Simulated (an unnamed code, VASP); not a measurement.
## Ti32O65 (start site: O_i (4-fold void)) in two plane-wave programs

Aim: how closely do two programs agree when they are given the same cell, functional and k mesh? The cell is taken from a series of runs on this material, whose earlier steps may have relaxed, scaled, displaced or heated it; both programs get it as it stands.

Calculated with the unnamed code; plane waves, with VASP 6.6.1 beside it; r2SCAN.

## Step 1: Set-up

The cell holds 97 atoms: 32 Ti and 65 O. Cell: a = 9.092 Å, b = 11.028 Å, c = 9.789 Å, α = 90.0°, β = 90.0°, γ = 90.0°. It derives from TiO2 (TiO2 (Pbcn)). Nearest the centre at fractional (0.312, 0.062, 0.378): O97 at 0.77 Å, Ti20 at 1.36 Å, O37 at 1.85 Å, O47 at 1.94 Å, O51 at 2.15 Å, O40 at 2.38 Å, Ti9 at 2.47 Å, Ti4 at 2.48 Å.

## Step 2: unnamed code: single point, r2SCAN

The unnamed code runs on its PAW soft_1 files.

A single point takes one fixed geometry, so differences don't come from the geometry; what else differs is listed under the comparison.

input.yaml

```yaml
crystal:
  checkpoint: "../qm2.relax.run"
  host: checkpoint
basis:
  ecutwfc: 500
  xc_grid: 2
hamiltonian:
  xc: r2scan
  pseudopotentials: { kind: paw, paw: { folder: soft_1 } }
kpoints:
  mp_grid: { grid: [2, 2, 2], shift: [0.5, 0.5, 0.5] }
scf:
  occupations: { method: fermi_dirac, width: 0.01 }
  max_iter: 100
output:
  forces: true
  eigenvalues: true
  charged_corrections: { defect_position: [0.312369, 0.062218, 0.378465] }
checkpoint:
  read: "../qm2.relax.run"
  write: "../qm2.point_neutral.run"
  compress: false
  write_wavefunctions: false
  write_every: 100000
```

Run with:

```sh
$ dft run input.yaml --threads 10 --pin off --max-ram 37683MiB --backend cuda --events-out ev --progress --plain --runs-dir out
```

Numbers of over 12 decimals in the logs are rounded to 6 here.

The program printed:

```text
checkpoint.read: the saved state was converged at a total charge of -2 e, and this run's is 0 e: a saved density that it takes is scaled to its electron count
crystal.checkpoint: the structure is that of <dir>, a `relax` run, at its step 10: its result, under r2scan at a charge of -2 e; 97 atoms read, 0 with a starting moment; this deck's charge is 0 e; crystal.structure_sha256 for this input is
Engine: dft, x86_64-unknown-linux-gnu
Pseudopotentials: kind: paw
Pseudopotential: Ti, paw, valence charge 12, recommended cutoff 500 eV (meta_gga), soft_1/Ti.paw
Pseudopotential: O, paw, valence charge 6, recommended cutoff 500 eV (meta_gga), soft_1/O.paw
Functional definition: r2SCAN
  parameter k0 = 0.174
  parameter k1 = 0.065
  parameter a1 = 4.9479
  exchange = r2scan_x(k0 = k0, k1 = k1, a1 = a1)
  correlation = r2scan_c
device memory: the entry about to start is reckoned to put 18.3 GiB on a device that reports 78.6 GiB free
GPU FFT provider: cuFFT
GPU libraries: cuBLAS 13.8.2, cuFFT 12.4.0, cuSOLVER 12.3.4
Crystal: 97 atoms, lattice volume = 981.528 Å³
Basis set: ecut = 500 eV, 24899 PW (Γ), exchange–correlation on 144×162×144 points (8 copies of the dense FFT grid, shifted against one another)
Bands: 484, of which v1, the nominal top of the filled ones, is band 387 counted from 1 (386 counted from 0)
Symmetry: 1 space group operations
Space group: P1 (ITA 1), of the structure as read, at distance tolerance 9.9e-5 Å
k-points: 4 of 8 (time reversal used)
Non-local potential: Ti, projectors of the file, l = 0: 3, l = 1: 2, l = 2: 3, l = 3: 1
Non-local potential: O, projectors of the file, l = 0: 2, l = 1: 2, l = 2: 1
PAW form: soft (Blöchl's): semilocal exchange-correlation on the pseudo side does not see the compensation charge
PAW frozen core: Ti, regenerated for the run's functional (the file was generated under x = pbe(κ = 0.804, μ = 0.219515), c = pbe(β = 0.066725))
PAW frozen core: O, regenerated for the run's functional (the file was generated under x = pbe(κ = 0.804, μ = 0.219515), c = pbe(β = 0.066725))
PAW one-centre angular grid: Ti, 590 points (default); XC on 160 Gauss nodes
PAW one-centre angular grid: O, 302 points (default); XC on 160 Gauss nodes
Initial density: read from a saved state, or passed on in memory by an earlier SCF of this step, an earlier step, the calling program or the single point that the run made first
Initial wavefunctions: pseudopotential atomic-orbital guess
GPU buffer pool allocated for 419904 grid points (all kernels)
GPU transforms: local potential and band sums: pruned to the plane-wave sphere, on 72×81×72
Functional: x = r2scan, c = r2scan; τ floored in thin density (d = 2e-4 eV/Å³)
iter 1 solved again at ethr=1.19e-3 eV; its pass at ethr=3.10e-3 eV (dr2=9.24e0 eV) is discarded
SCF iter   1: F=—  HF=-117242.911407 eV  |F-HF|=—  |Δ(HF+E_count)|=         —  Δρ=2.40e-2  dr2=9.26e0  dr2_τ=2.61e-1  ethr=1.19e-3  ⟨swp⟩=2.0  Hψ=8514  notcnv=0
preconditioner: auto → Resta (q_TF=auto, 2.622 Å⁻¹)  ε∞=8.0  [insulator: Δε(μ)=0.644 eV  Ē_g=10.195 eV  σ=0.010 eV  W_gap=1.00  n_scr=286 (ndim 8)  ℏωp=27.0 eV  f_vac=0.016  D(μ)=0.00/eV (n_scr^D=0)  ε∞_Penn≈8.0]
SCF iter   2: F=—  HF=-117242.577679 eV  |F-HF|=—  |Δ(HF+E_count)|=   3.34e-1  Δρ=2.74e-2  dr2=8.89e0  dr2_τ=8.11e-1  ethr=1.19e-3  ⟨swp⟩=3.8  Hψ=3956  notcnv=0  defer=2
SCF iter   3: F=—  HF=-117241.970867 eV  |F-HF|=—  |Δ(HF+E_count)|=   6.07e-1  Δρ=8.84e-3  dr2=1.11e0  dr2_τ=7.17e-2  ethr=1.15e-3  ⟨swp⟩=2.0  Hψ=3284  notcnv=0  defer=132
SCF iter   4: F=—  HF=-117241.868917 eV  |F-HF|=—  |Δ(HF+E_count)|=   1.02e-1  Δρ=3.85e-3  dr2=2.00e-1  dr2_τ=5.99e-3  ethr=1.44e-4  ⟨swp⟩=2.0  Hψ=2098  notcnv=0  defer=208
automatic band count: iteration 4 solves 448 bands in place of 484: the levels show a gap, and the empty bands left out lie too high to hold charge; the band table lists the bands solved (type scf.n_extra_bands for more)
SCF iter   5: F=—  HF=-117241.858020 eV  |F-HF|=—  |Δ(HF+E_count)|=   1.09e-2  Δρ=2.65e-3  dr2=7.75e-2  dr2_τ=7.08e-3  ethr=2.59e-5  ⟨swp⟩=5.0  Hψ=2694  notcnv=0  defer=208
SCF iter   6: F=—  HF=-117241.851534 eV  |F-HF|=—  |Δ(HF+E_count)|=   6.49e-3  Δρ=1.28e-3  dr2=1.81e-2  dr2_τ=1.32e-3  ethr=1.00e-5  ⟨swp⟩=4.0  Hψ=2668  notcnv=0  defer=208
SCF iter   7: F=—  HF=-117241.848333 eV  |F-HF|=—  |Δ(HF+E_count)|=   3.20e-3  Δρ=4.38e-4  dr2=1.80e-3  dr2_τ=1.72e-4  ethr=2.34e-6  ⟨swp⟩=3.0  Hψ=2402  notcnv=0  defer=208
SCF iter   8: F=—  HF=-117241.846400 eV  |F-HF|=—  |Δ(HF+E_count)|=   1.93e-3  Δρ=2.49e-4  dr2=8.55e-4  dr2_τ=5.62e-5  ethr=2.32e-7  ⟨swp⟩=2.0  Hψ=2620  notcnv=0  defer=208
SCF iter   9: F=—  HF=-117241.850441 eV  |F-HF|=—  |Δ(HF+E_count)|=   4.04e-3  Δρ=1.28e-4  dr2=1.78e-4  dr2_τ=1.08e-5  ethr=1.11e-7  ⟨swp⟩=2.0  Hψ=2413  notcnv=0  defer=208
[...]
k-point 2: bands = [... 383 lower, 8.5256, 8.5538, 8.5756, 8.6020, 8.7388, 11.6024, 11.6340, 11.7469, ... 57 higher]
  k-point 3: bands = [... 383 lower, 8.5041, 8.5227, 8.5721, 8.5951, 8.7313, 11.5998, 11.6107, 11.7252, ... 57 higher]
```

It took 4.2 s on 1 × NVIDIA H100 80GB HBM3 with 10 threads of AMD EPYC 7R13 (Zen 3), shared host; peak memory 1.5 GiB.

## Step 3: VASP: single point, r2SCAN

The same cell, functional, mesh and smearing now go to VASP, with its own data sets.

Lines of VASP's logs that name or quote its potential files are left out.

INCAR

```
SYSTEM = Ti32O65
PREC = Accurate
ENCUT = 580
EDIFF = 1E-06
NELM = 120
ISMEAR = -1
SIGMA = 0.01
LREAL = Auto
ALGO = Normal
METAGGA = R2SCAN
LASPH = .TRUE.
NBANDS = 454
LORBIT = 11
LWAVE = .FALSE.
LCHARG = .FALSE.
ISIF = 2
ISYM = 0
GGA_COMPAT = .FALSE.
EFERMI = MIDGAP
LMIXTAU = .TRUE.
```

POSCAR

```
Ti32O65
1.0
    9.0921923606      0.0000000000      0.0000000000
    0.0000000000     11.0276721923      0.0000000000
    0.0000000000      0.0000000000      9.7892693623
Ti O
32 65
Direct
    0.2507233812      0.3383735564      0.3751133068
    0.9957278061      0.4138216727      0.1277758607
    0.2492026401      0.1684078633      0.1173739725
    0.0392372464      0.0691427169      0.3809325599
[... 2 atom lines left out ...]
    0.2517280177      0.1682845689      0.6332014666
[... 1 atom line left out ...]
    0.2506756627      0.8437083726      0.3751139958
    0.9986097931      0.9159186563      0.1205231386
[... 3 atom lines left out ...]
    0.9914750334      0.9121185860      0.6338025876
[... 5 atom lines left out ...]
    0.4616406726      0.0689669388      0.3693500434
[... 4 atom lines left out ...]
    0.7503490538      0.8426493054      0.3750900455
    0.5095042529      0.9122125901      0.1165051596
[... 3 atom lines left out ...]
    0.5024062228      0.9158501286      0.6299599095
[... 2 atom lines left out ...]
    0.3644544057      0.3130431190      0.0390673171
    0.1149396554      0.4430057365      0.4602726808
    0.3860429418      0.4431387930      0.2901101959
    0.1367898508      0.3136652073      0.2092889257
    0.3679375790      0.1998067150      0.2843129022
    0.1009224610      0.0715981252      0.1910472435
    0.3857319031      0.0593802201      0.0421356638
    0.1332755149      0.1995177528      0.4661434615
    0.3645595272      0.3135812030      0.5409745983
[... 2 atom lines left out ...]
    0.1367780172      0.3130904775      0.7111798545
    0.3658649224      0.1962596550      0.7950339747
    0.1153542779      0.0594930307      0.7086792079
    0.3995643144      0.0713839538      0.5592744790
    0.1349449048      0.1963547813      0.9555971707
    0.3676010869      0.8090179185      0.0376963595
    0.0768621946      0.9122867278      0.4656944266
    0.4248927959      0.9116340145      0.2848850726
    0.1396611461      0.8169638015      0.2065105682
    0.3633723806      0.6895766015      0.2907682980
[... 2 atom lines left out ...]
    0.1375660270      0.6896681353      0.4596659746
    0.3615234621      0.8169219465      0.5436107795
    0.1149051302      0.9435452265      0.9566717101
    0.3858397198      0.9435257249      0.7936380156
    0.1335176706      0.8090056327      0.7125666761
[... 7 atom lines left out ...]
    0.6373061726      0.3102070307      0.2078056333
    0.8653677178      0.1914920559      0.2916298223
    0.6099311917      0.0601186799      0.2100641872
[... 1 atom line left out ...]
    0.6356183937      0.1916817348      0.4588952835
[... 5 atom lines left out ...]
    0.6194206938      0.0604124240      0.7144986853
    0.8911993912      0.0602251383      0.5405764330
[... 2 atom lines left out ...]
    0.6151632605      0.9430074339      0.4647240375
    0.8858493505      0.9428333772      0.2859118327
    0.6506743640      0.8076609943      0.2037811570
[... 12 atom lines left out ...]
    0.2507590016      0.0149024992      0.3744140099
```

KPOINTS

```
Points of the shifted mesh
8
Reciprocal
 0.2500000000  0.2500000000  0.2500000000 1
 0.2500000000  0.2500000000  0.7500000000 1
 0.2500000000  0.7500000000  0.2500000000 1
 0.2500000000  0.7500000000  0.7500000000 1
 0.7500000000  0.2500000000  0.2500000000 1
 0.7500000000  0.2500000000  0.7500000000 1
 0.7500000000  0.7500000000  0.2500000000 1
 0.7500000000  0.7500000000  0.7500000000 1
```

PAW data sets: Ti_sv and O (PBE family, release 64).

Run with:

```sh
$ export OMP_NUM_THREADS=3
$ mpirun -np 1 vasp_std
```

The program printed:

```text
[banner, memory and clock lines left out]
running    1 mpi-ranks, on    1 nodes
[...]
Offloading initialized ...    1 GPUs detected
[...]
|                                                                             |
|               ----> ADVICE to this user running VASP <----                  |
|                                                                             |
|     You enforced a specific xc type in the INCAR file but a different       |
|     [... a line on the potential file left out ...]
|     I HOPE YOU KNOW WHAT YOU ARE DOING!                                     |
|                                                                             |

 LDA part: xc-table for (None), standard interpolation
 POSCAR, INCAR and KPOINTS ok, starting setup
[...]
entering main loop
       N       E                     dE             d eps       ncg     rms          rms(c)
DAV:   1     0.143727290983E+05    0.14373E+05   -0.40059E+05  7264   0.226E+03
DAV:   2     0.203731626096E+04   -0.12335E+05   -0.11875E+05  7264   0.717E+02
DAV:   3    -0.122669984100E+04   -0.32640E+04   -0.31442E+04  8688   0.310E+02
DAV:   4    -0.159610194473E+04   -0.36940E+03   -0.36674E+03 10064   0.110E+02
[...]
DAV:  20    -0.111717323020E+04    0.14587E-05   -0.20371E-05  9488   0.118E-02    0.139E-02
DAV:  21    -0.111717323340E+04   -0.32050E-05   -0.26325E-05  8376   0.850E-03    0.128E-02
DAV:  22    -0.111717323347E+04   -0.70624E-07   -0.43480E-06  5656   0.499E-03
   1 F= -.11171732E+04 E0= -.11171730E+04  d E =-.367016E-03
```

From OUTCAR (step 3):

```text
  FREE ENERGIE OF THE ION-ELECTRON SYSTEM (eV)
  ---------------------------------------------------
  free  energy   TOTEN  =     -1117.1732334743 eV

  energy  without entropy=    -1117.1728664585  energy(sigma->0) =    -1117.17304997
```

The gap is read on the k-mesh alone, so it is an upper bound where the band edges lie off the mesh.

## Step 4: Differences

Known differences besides the potentials themselves: VASP keeps PBE cores, the unnamed code makes them for the functional; the cutoff is 500 eV in the unnamed code and 580 eV in VASP (PREC = Accurate, projectors in real space); in our runs with r2SCAN, forces from VASP's data set Ti_sv part from the unnamed code's all-electron ones, so neither program is the reference here. Total energies have different zeros and are not compared.

Compared:

```
              quantity  unnamed  VASP  difference
gap on the k mesh (eV)   0.129  0.130      -0.001
```

Forces on 7 of the 97 atoms, those with the largest forces and the largest differences (eV/Å; atoms numbered as in POSCAR):

```
atom        unnamed x, y, z           VASP x, y, z
 Ti4   -1.283, 0.847, 0.056   -1.433, 0.870, 0.014
 Ti9  -0.011, -2.389, 0.006  -0.012, -2.540, 0.007
Ti14  -0.514, -0.184, 1.519  -0.551, -0.109, 1.557
Ti20   1.300, 0.846, -0.031    1.452, 0.870, 0.012
Ti26  0.511, -0.179, -1.544  0.549, -0.106, -1.580
 O50   0.924, 0.336, -0.860   0.947, 0.276, -0.887
 O51   -0.914, 0.343, 0.858   -0.937, 0.284, 0.885
```

The forces differ by 50 meV/Å r.m.s., which is 14.1 % of the r.m.s. force of 0.356 eV/Å (both taken over all components). A gap on the mesh is an upper bound, since the band edges may lie between its points.

## Step 5: Results

```
r.m.s. force difference (single point, r2SCAN) : 14 % of the r.m.s. force
```

In words: The r.m.s. force difference is 14 % of the r.m.s. force (single point, r2SCAN), beyond the 3 % picked in this series as the mark of a large difference. What causes the difference of the single point, r2SCAN pair stays open here. How closely two codes agree says nothing of how well the functional describes the real material.

[Lines on the potential files, build, host, timing and source positions are cut from VASP's logs without a mark.]

[Logs are printed without paths, hosts, clocks, repeated set-up lines and the standing remarks that a program may print on its own settings, such as how far it seeks lower states.]

[Hosts, paths, dates, database ids (printed as entryN), source tags and the programs' standing remarks are cut or masked in the printed files.]

[VASP runs that did not converge can be left out without a line of their own.]
